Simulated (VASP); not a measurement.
# TaRu (Pm-3m) in VASP: further runs

The runs below take TaRu through single point, with r2SCAN.

Everything below comes from runs of VASP 6.6.1. Logs are shortened: lines on timing, memory, paths and dates and some standing lists are left out, and cuts for length are marked.

## Step 1: The cell of the first run

Symmetry: Pm-3m, No. 221, cubic system. The conventional cell has a = 3.187 Å, b = 3.187 Å, c = 3.187 Å, α = 90.00°, β = 90.00°, γ = 90.00°. Within 3.6 Å of Ta (site symmetry m-3m) lie 8 Ru at 2.76 Å and 6 Ta at 3.19 Å. Ru (site symmetry m-3m) has 8 Ta at 2.76 Å and 6 Ru at 3.19 Å within 3.6 Å.

## Step 2: Single point, r2SCAN

Input file POSCAR:

```
TaRu
1.0
    3.1870000000      0.0000000000      0.0000000000
    0.0000000000      3.1870000000      0.0000000000
    0.0000000000      0.0000000000      3.1870000000
Ta Ru
1 1
Direct
    0.5000000000      0.5000000000      0.5000000000
    0.0000000000      0.0000000000      0.0000000000
```

Input file INCAR.step1:

```
  PREC = Accurate
  ENCUT = 550
  ISMEAR = -1
  SIGMA = 0.05
  LREAL = False
  LASPH = True
  NELM = 120
  NBANDS = 20
  GGA = PE
  ALGO = Normal
  EDIFF = 1E-5
  LWAVE = True
  LCHARG = False
  GGA_COMPAT = False
```

Input file INCAR.step2:

```
  PREC = Accurate
  ENCUT = 550
  EDIFF = 1E-6
  ISMEAR = -1
  SIGMA = 0.05
  LREAL = False
  LASPH = True
  NELM = 120
  ALGO = Normal
  ISIF = 2
  LWAVE = False
  LCHARG = False
  METAGGA = R2SCAN
  LMIXTAU = True
  NBANDS = 20
  ISTART = 1
  GGA_COMPAT = False
```

Input file KPOINTS:

```
Automatic mesh
0
Gamma
  11 11 11
```

Potentials or basis: VASP PAW PBE potentials, release 64 (Ta_pv, Ru_pv).

Command:

```console
$ cat potpaw_PBE.64/Ta_pv/POTCAR potpaw_PBE.64/Ru_pv/POTCAR > POTCAR
$ cp INCAR.step1 INCAR
$ mpirun -np 1 vasp_std > vasp.out
$ cp INCAR.step2 INCAR
$ mpirun -np 1 vasp_std > vasp.out
```

OUTCAR:

```text
PREC = Accurate
   ENCUT = 550
   EDIFF = 1E-6
   ISMEAR = -1
   LREAL = False
   LASPH = True
   NELM = 120
   ISIF = 2
   METAGGA = R2SCAN
   ISTART = 1

 ion  position               nearest neighbor table
   1  0.500  0.500  0.500-   2 2.76   2 2.76   2 2.76   2 2.76   2 2.76   2 2.76   2 2.76   2 2.76

   2  0.000  0.000  0.000-   1 2.76   1 2.76   1 2.76   1 2.76   1 2.76   1 2.76   1 2.76   1 2.76

  LATTYP: Found a simple cubic cell.
 ALAT       =     3.1870000000

  Lattice vectors:

 A1 = (   3.1870000000,   0.0000000000,   0.0000000000)
 A2 = (   0.0000000000,   3.1870000000,   0.0000000000)
 A3 = (   0.0000000000,   0.0000000000,   3.1870000000)

Analysis of symmetry for initial positions (statically):
=====================================================================
 Subroutine PRICEL returns:
 Original cell was already a primitive cell.

 Routine SETGRP: Setting up the symmetry group for a
 simple cubic supercell.

 Subroutine GETGRP returns: Found 48 space group operations
 (whereof 48 operations were pure point group operations)
 out of a pool of 48 trial point group operations.

The static configuration has the point symmetry O_h .

Analysis of symmetry for dynamics (positions and initial velocities):
=====================================================================
 Subroutine PRICEL returns:
 Original cell was already a primitive cell.

 Routine SETGRP: Setting up the symmetry group for a
 simple cubic supercell.

 Subroutine GETGRP returns: Found 48 space group operations
 (whereof 48 operations were pure point group operations)
 out of a pool of 48 trial point group operations.

The dynamic configuration has the point symmetry O_h .

 Subroutine INISYM returns: Found 48 space group operations
 (whereof 48 operations are pure point group operations),
 and found     1 'primitive' translations

----------------------------------------------------------------------------------------

                                     Primitive cell

  volume of cell :      32.3703

  direct lattice vectors                    reciprocal lattice vectors
     3.187000000  0.000000000  0.000000000     0.313774710  0.000000000  0.000000000
     0.000000000  3.187000000  0.000000000     0.000000000  0.313774710  0.000000000
     0.000000000  0.000000000  3.187000000     0.000000000  0.000000000  0.313774710

  length of vectors
     3.187000000  3.187000000  3.187000000     0.313774710  0.313774710  0.313774710

  position of ions in fractional coordinates (direct lattice)
     0.500000000  0.500000000  0.500000000
     0.000000000  0.000000000  0.000000000

  ion indices of the primitive-cell ions
   primitive index   ion index
                 1           1
                 2           2

----------------------------------------------------------------------------------------

 KPOINTS: Automatic mesh

Automatic generation of k-mesh.
 Grid dimensions read from file:
 generate k-points for:   11   11   11

 Generating k-lattice:

  Cartesian coordinates                     Fractional coordinates (reciprocal lattice)
     0.028524974  0.000000000  0.000000000     0.090909091  0.000000000  0.000000000
     0.000000000  0.028524974  0.000000000     0.000000000  0.090909091  0.000000000
     0.000000000  0.000000000  0.028524974     0.000000000  0.000000000  0.090909091

  Length of vectors
     0.028524974  0.028524974  0.028524974

  Shift w.r.t. Gamma in fractional coordinates (k-lattice)
     0.000000000  0.000000000  0.000000000

 Subroutine IBZKPT returns following result:
 ===========================================

 Found     56 irreducible k-points:

 Following reciprocal coordinates:
            Coordinates               Weight
  0.000000  0.000000  0.000000      1.000000
  0.090909  0.000000  0.000000      6.000000
  0.181818  0.000000  0.000000      6.000000
  0.272727  0.000000  0.000000      6.000000
  0.363636  0.000000  0.000000      6.000000
  0.454545  0.000000  0.000000      6.000000
[... 16 lines left out ...]
  0.181818  0.090909  0.090909     24.000000
  0.272727  0.090909  0.090909     24.000000
 [... further k-points ...]
   k-points           NKPTS =     56   k-points in BZ     NKDIM =     56   number of bands    NBANDS=     20
   number of dos      NEDOS =    301   number of ions     NIONS =      2
   total plane-waves  NPLWV =  13824
   dimension x,y,z NGX =    24 NGY =   24 NGZ =   24
   dimension x,y,z NGXF=    48 NGYF=   48 NGZF=   48
   ions per type =               1   1
   NGX,Y,Z   is equivalent  to a cutoff of  12.52, 12.52, 12.52 a.u.
   NGXF,Y,Z  is equivalent  to a cutoff of  25.04, 25.04, 25.04 a.u.
 SYSTEM =  unknown system
   PREC   = accura    normal or accurate (medium, high low for compatibility)
   ISTART =      1    job   : 0-new  1-cont  2-samecut
   ICHARG =      0    charge: 1-file 2-atom 10-const
   ISPIN  =      1    spin polarized calculation?
   LNONCOLLINEAR =      F non collinear calculations
   LSORBIT =      F    spin-orbit coupling
   LASPH  =      T    aspherical Exc in radial PAW
   ENCUT  =  550.0 eV  40.42 Ry    6.36 a.u.   6.09  6.09  6.09*2*pi/ulx,y,z
   NELM   =    120;   NELMIN=  2; NELMDL=  0     # of ELM steps
   EDIFF  = 0.1E-05   stopping-criterion for ELM
   LREAL  =      F    real-space projection
   EDIFFG = 0.1E-04   stopping-criterion for IOM
   NSW    =      0    number of steps for IOM
   IBRION =     -1    ionic relax: 0-MD 1-quasi-New 2-CG
   NFREE  =      0    steps in history (QN), initial steepest desc. (CG)
   ISIF   =      2    stress and relaxation
   ISYM   =      2    0-nonsym 1-usesym 2-fastsym
   POTIM  = 0.5000    time-step for ionic-motion
   TEBEG  =    0.0;   TEEND  =   0.0 temperature during run
   PSTRESS=    0.0 pullay stress
   NELECT =      25.0000    total number of electrons
   NUPDOWN=      -1.0000    fix difference up-down
   EMIN   =  10.00;   EMAX   =-10.00  energy-range for DOS
   EFERMI =   0.00;   METHOD = LEGACY
   ISMEAR =    -1;   SIGMA  =   0.05  broadening in eV -4-tet -1-fermi 0-gaus
   EFERMI_NEDOS =   21; number of points for ismear=-14 and -15
   IALGO  =     38    algorithm
   IMIX   =      4    mixing-type and parameters
     AMIX     =   0.40;   BMIX     =  1.00
     AMIX_MAG =   1.60;   BMIX_MAG =  1.00
  volume/ion in A,a.u.               =      16.19       109.22
  Fermi-wavevector in a.u.,A,eV,Ry     =   1.502010  2.838387 30.695199  2.256033
  Thomas-Fermi vector in A             =   2.613306
   LORBIT       =      0    0 simple, 1 ext, 2 COOP (PROOUT), +10 PAW based schemes
   METAGGA = R2SCAN    functional components
   LHFCALC =     F    Hartree Fock is set to
   AEXX    =    0.0000 exact exchange contribution
   IVDW    =     0    specifies the selected vdW correction
   LEPSILON=     F    determine dielectric tensor
   LRPA    =     F    only Hartree local field effects (RPA)
 non-spin polarized calculation
  energy-cutoff  :      550.00
  volume of cell :       32.37
 maximum number of plane-waves:       962
   NGX = 13   NGY = 13   NGZ = 13

 number of electron      24.9999993 magnetization

 Free energy of the ion-electron system (eV)
  ---------------------------------------------------
  ext. energy  EPLUGINS =         0.00000000
  ---------------------------------------------------
  free energy    TOTEN  =       -74.62387278 eV

  energy without entropy =      -74.59668270  energy(sigma->0) =      -74.61027774

 E-fermi :   9.3027     XC(G=0): -14.3365

 val. band max:        9.3014408463   @ k =   0.4545   0.0000   0.0000
 cond. band min:       9.3411827719   @ k =   0.4545   0.1818   0.1818
 fundamental gap:      0.0397419256
 Fermi energy:         9.3027409059

 k-point     1 :       0.0000    0.0000    0.0000
  band No.  band energies     occupation
      1     -35.3654      2.00000
      2     -35.3654      2.00000
      3     -35.3654      2.00000
      4     -27.1182      2.00000
      5     -27.1182      2.00000
      6     -27.1182      2.00000
[... 12 lines left out ...]
     19      17.5069      0.00000
     20      17.5069      0.00000

 k-point     2 :       0.0909    0.0000    0.0000
  band No.  band energies     occupation
      1     -35.3735      2.00000
      2     -35.3638      2.00000
      3     -35.3638      2.00000
      4     -27.1456      2.00000
      5     -27.1182      2.00000
      6     -27.1182      2.00000
[... 12 lines left out ...]
     19      17.6719      0.00000
     20      18.3139      0.00000

 k-point     3 :       0.1818    0.0000    0.0000
  band No.  band energies     occupation
      1     -35.3952      2.00000
      2     -35.3597      2.00000
      3     -35.3597      2.00000
      4     -27.2185      2.00000
      5     -27.1183      2.00000
      6     -27.1183      2.00000
[... 12 lines left out ...]
     19      17.6719      0.00000
     20      19.2492      0.00000

 k-point     4 :       0.2727    0.0000    0.0000
  band No.  band energies     occupation
      1     -35.4235      2.00000
      2     -35.3542      2.00000
      3     -35.3542      2.00000
      4     -27.3127      2.00000
      5     -27.1184      2.00000
      6     -27.1184      2.00000
[... 12 lines left out ...]
     19      17.6719      0.00000
     20      19.2496      0.00000

 k-point     5 :       0.3636    0.0000    0.0000
  band No.  band energies     occupation
      1     -35.4493      2.00000
      2     -35.3492      2.00000
      3     -35.3492      2.00000
      4     -27.3980      2.00000
      5     -27.1185      2.00000
      6     -27.1185      2.00000
[... 12 lines left out ...]
     19      17.6718      0.00000
     20      19.2496      0.00000
[... 353 lines left out ...]
      6     -27.0881      2.00000
[... 12 lines left out ...]
     19      17.6715      0.00000
     20      18.5572      0.00000

 k-point    22 :       0.0909    0.0909    0.0909
  band No.  band energies     occupation
      1     -35.3727      2.00000
      2     -35.3727      2.00000
      3     -35.3671      2.00000
      4     -27.1552      2.00000
      5     -27.1390      2.00000
      6     -27.1390      2.00000
[... 12 lines left out ...]
     19      18.1661      0.00000
     20      18.1661      0.00000

 k-point    23 :       0.1818    0.0909    0.0909
  band No.  band energies     occupation
      1     -35.3942      2.00000
      2     -35.3683      2.00000
      3     -35.3655      2.00000
      4     -27.2168      2.00000
      5     -27.1435      2.00000
      6     -27.1393      2.00000
[... 12 lines left out ...]
     19      17.6719      0.00000
     20      19.2317      0.00000

 k-point    24 :       0.2727    0.0909    0.0909
  band No.  band energies     occupation
      1     -35.4234      2.00000
      2     -35.3626      2.00000
      3     -35.3622      2.00000
      4     -27.3061      2.00000
      5     -27.1398      2.00000
      6     -27.1395      2.00000
[... 12 lines left out ...]
     19      17.6718      0.00000
     20      19.2473      0.00000

 [... further k-points ...]

------------------------ aborting loop because EDIFF is reached ----------------------------------------

  FORCE on cell =-STRESS in cart. coord.  units (eV):
  Direction    XX          YY          ZZ          XY          YZ          ZX
  --------------------------------------------------------------------------------------
  -------------------------------------------------------------------------------------
  Total       -1.3593003     -1.3593003     -1.3593003     -0.0000000     -0.0000000     -0.0000000
  in kB      -67.2790422    -67.2790422    -67.2790422     -0.0000000     -0.0000000     -0.0000000
  external PRESSURE =     -67.2790422 kB  Pullay stress =       0.0000000 kB

 VOLUME and BASIS-vectors are now :
 -----------------------------------------------------------------------------
  energy-cutoff  :      550.00
  volume of cell :       32.37
      direct lattice vectors                 reciprocal lattice vectors
     3.187000000  0.000000000  0.000000000     0.313774710  0.000000000  0.000000000
     0.000000000  3.187000000  0.000000000     0.000000000  0.313774710  0.000000000
     0.000000000  0.000000000  3.187000000     0.000000000  0.000000000  0.313774710

 POSITION                                       TOTAL-FORCE (eV/Angst)
 -----------------------------------------------------------------------------------
      1.59350      1.59350      1.59350         0.000000      0.000000      0.000000
      0.00000      0.00000      0.00000         0.000000      0.000000      0.000000
 -----------------------------------------------------------------------------------
    total drift:                                0.000000      0.000000     -0.000000

  FREE ENERGIE OF THE ION-ELECTRON SYSTEM (eV)
  ---------------------------------------------------
  free  energy   TOTEN  =       -74.6238727842 eV

  energy  without entropy=      -74.5966827018  energy(sigma->0) =      -74.61027774
```

It took 70 s on 1 thread of Intel Xeon 8481C, shared host; peak memory 0.17 GiB.

What came out:

```
Free energy            : -74.6239 eV
Pressure               : -6.7 GPa
Band gap on the k mesh : zero (an odd number of electrons rules out a gap without spin polarisation)
```

Caveat: the cell stands under tension; the PAW data sets were made with another functional, which shifts forces and pressure a little; spin-orbit coupling is left out, which moves the levels of the heavy elements.

## Step 3: Single point, r2SCAN (8.90 Å³/atom)

This run uses another cell than the first one, of 8.90 Å³/atom.

Input file POSCAR:

```
TaRu
1.0
    2.6111768894      0.0000000000      0.0000000000
    0.0000000000      2.6111768894      0.0000000000
    0.0000000000      0.0000000000      2.6111768894
Ta Ru
1 1
Direct
    0.5000000000      0.5000000000      0.5000000000
    0.0000000000      0.0000000000      0.0000000000
```

Input file INCAR.step1:

```
ALGO     = Normal         # electronic algorithm
EDIFF    = 1E-5           # SCF threshold, eV
ENCUT    = 550            # plane-wave cutoff, eV
GGA      = PE             # functional
GGA_COMPAT= F            
ISMEAR   = -1             # smearing method
LASPH    = T              # aspherical terms in the spheres
LCHARG   = F              # write CHGCAR
LREAL    = F              # projectors in reciprocal space
LWAVE    = T              # write WAVECAR
NBANDS   = 20             # bands
NELM     = 120            # most SCF steps
PREC     = Accurate       # precision mode
SIGMA    = 0.05           # smearing width, eV
```

Input file INCAR.step2:

```
ALGO     = Normal         # electronic algorithm
EDIFF    = 1E-6           # SCF threshold, eV
ENCUT    = 550            # plane-wave cutoff, eV
GGA_COMPAT= F            
ISIF     = 2              # what is computed and relaxed
ISMEAR   = -1             # smearing method
ISTART   = 1            
LASPH    = T              # aspherical terms in the spheres
LCHARG   = F              # write CHGCAR
LMIXTAU  = T            
LREAL    = F              # projectors in reciprocal space
LWAVE    = F              # write WAVECAR
METAGGA  = R2SCAN         # meta-GGA
NBANDS   = 20             # bands
NELM     = 120            # most SCF steps
PREC     = Accurate       # precision mode
SIGMA    = 0.05           # smearing width, eV
```

Input file KPOINTS:

```
k-points
0
Gamma
  11 11 11
```

Potentials or basis: VASP PAW PBE potentials, release 64 (Ta_pv, Ru_pv).

Command:

```console
$ cat potpaw_PBE.64/Ta_pv/POTCAR potpaw_PBE.64/Ru_pv/POTCAR > POTCAR
$ cp INCAR.step1 INCAR
$ mpirun -np 1 vasp_std > vasp.out
$ cp INCAR.step2 INCAR
$ mpirun -np 1 vasp_std > vasp.out
```

Wall time 31 s (1 thread of Intel Xeon 8481C, shared host); peak memory 0.14 GiB.

It converged, with:

* Free energy: -61.4945 eV
* Pressure: 501.9 GPa
* Band gap on the k mesh: zero (an odd number of electrons rules out a gap without spin polarisation)

Levels at points of the mesh, in eV from the Fermi level:
| k point | band 8 | band 9 | band 10 | band 11 | band 12 | band 13 | band 14 | band 15 | band 16 | band 17 |
| --- | --- | --- | --- | --- | --- | --- | --- | --- | --- | --- |
| (0.00, 0.00, 0.00) | -13.44 | -11.33 | -5.21 | -5.21 | -5.21 | 1.40 | 1.40 | 8.48 | 8.48 | 8.48 |

Caveat: the cell stands under pressure; an empty level that is flat over the whole mesh can mark a ghost state of the potentials, or a narrow d or f band; the PAW data sets were made with another functional, which shifts forces and pressure a little; spin-orbit coupling is left out, which moves the levels of the heavy elements.

The gap in the log of VASP goes by the Fermi energy; the results here count the filled bands.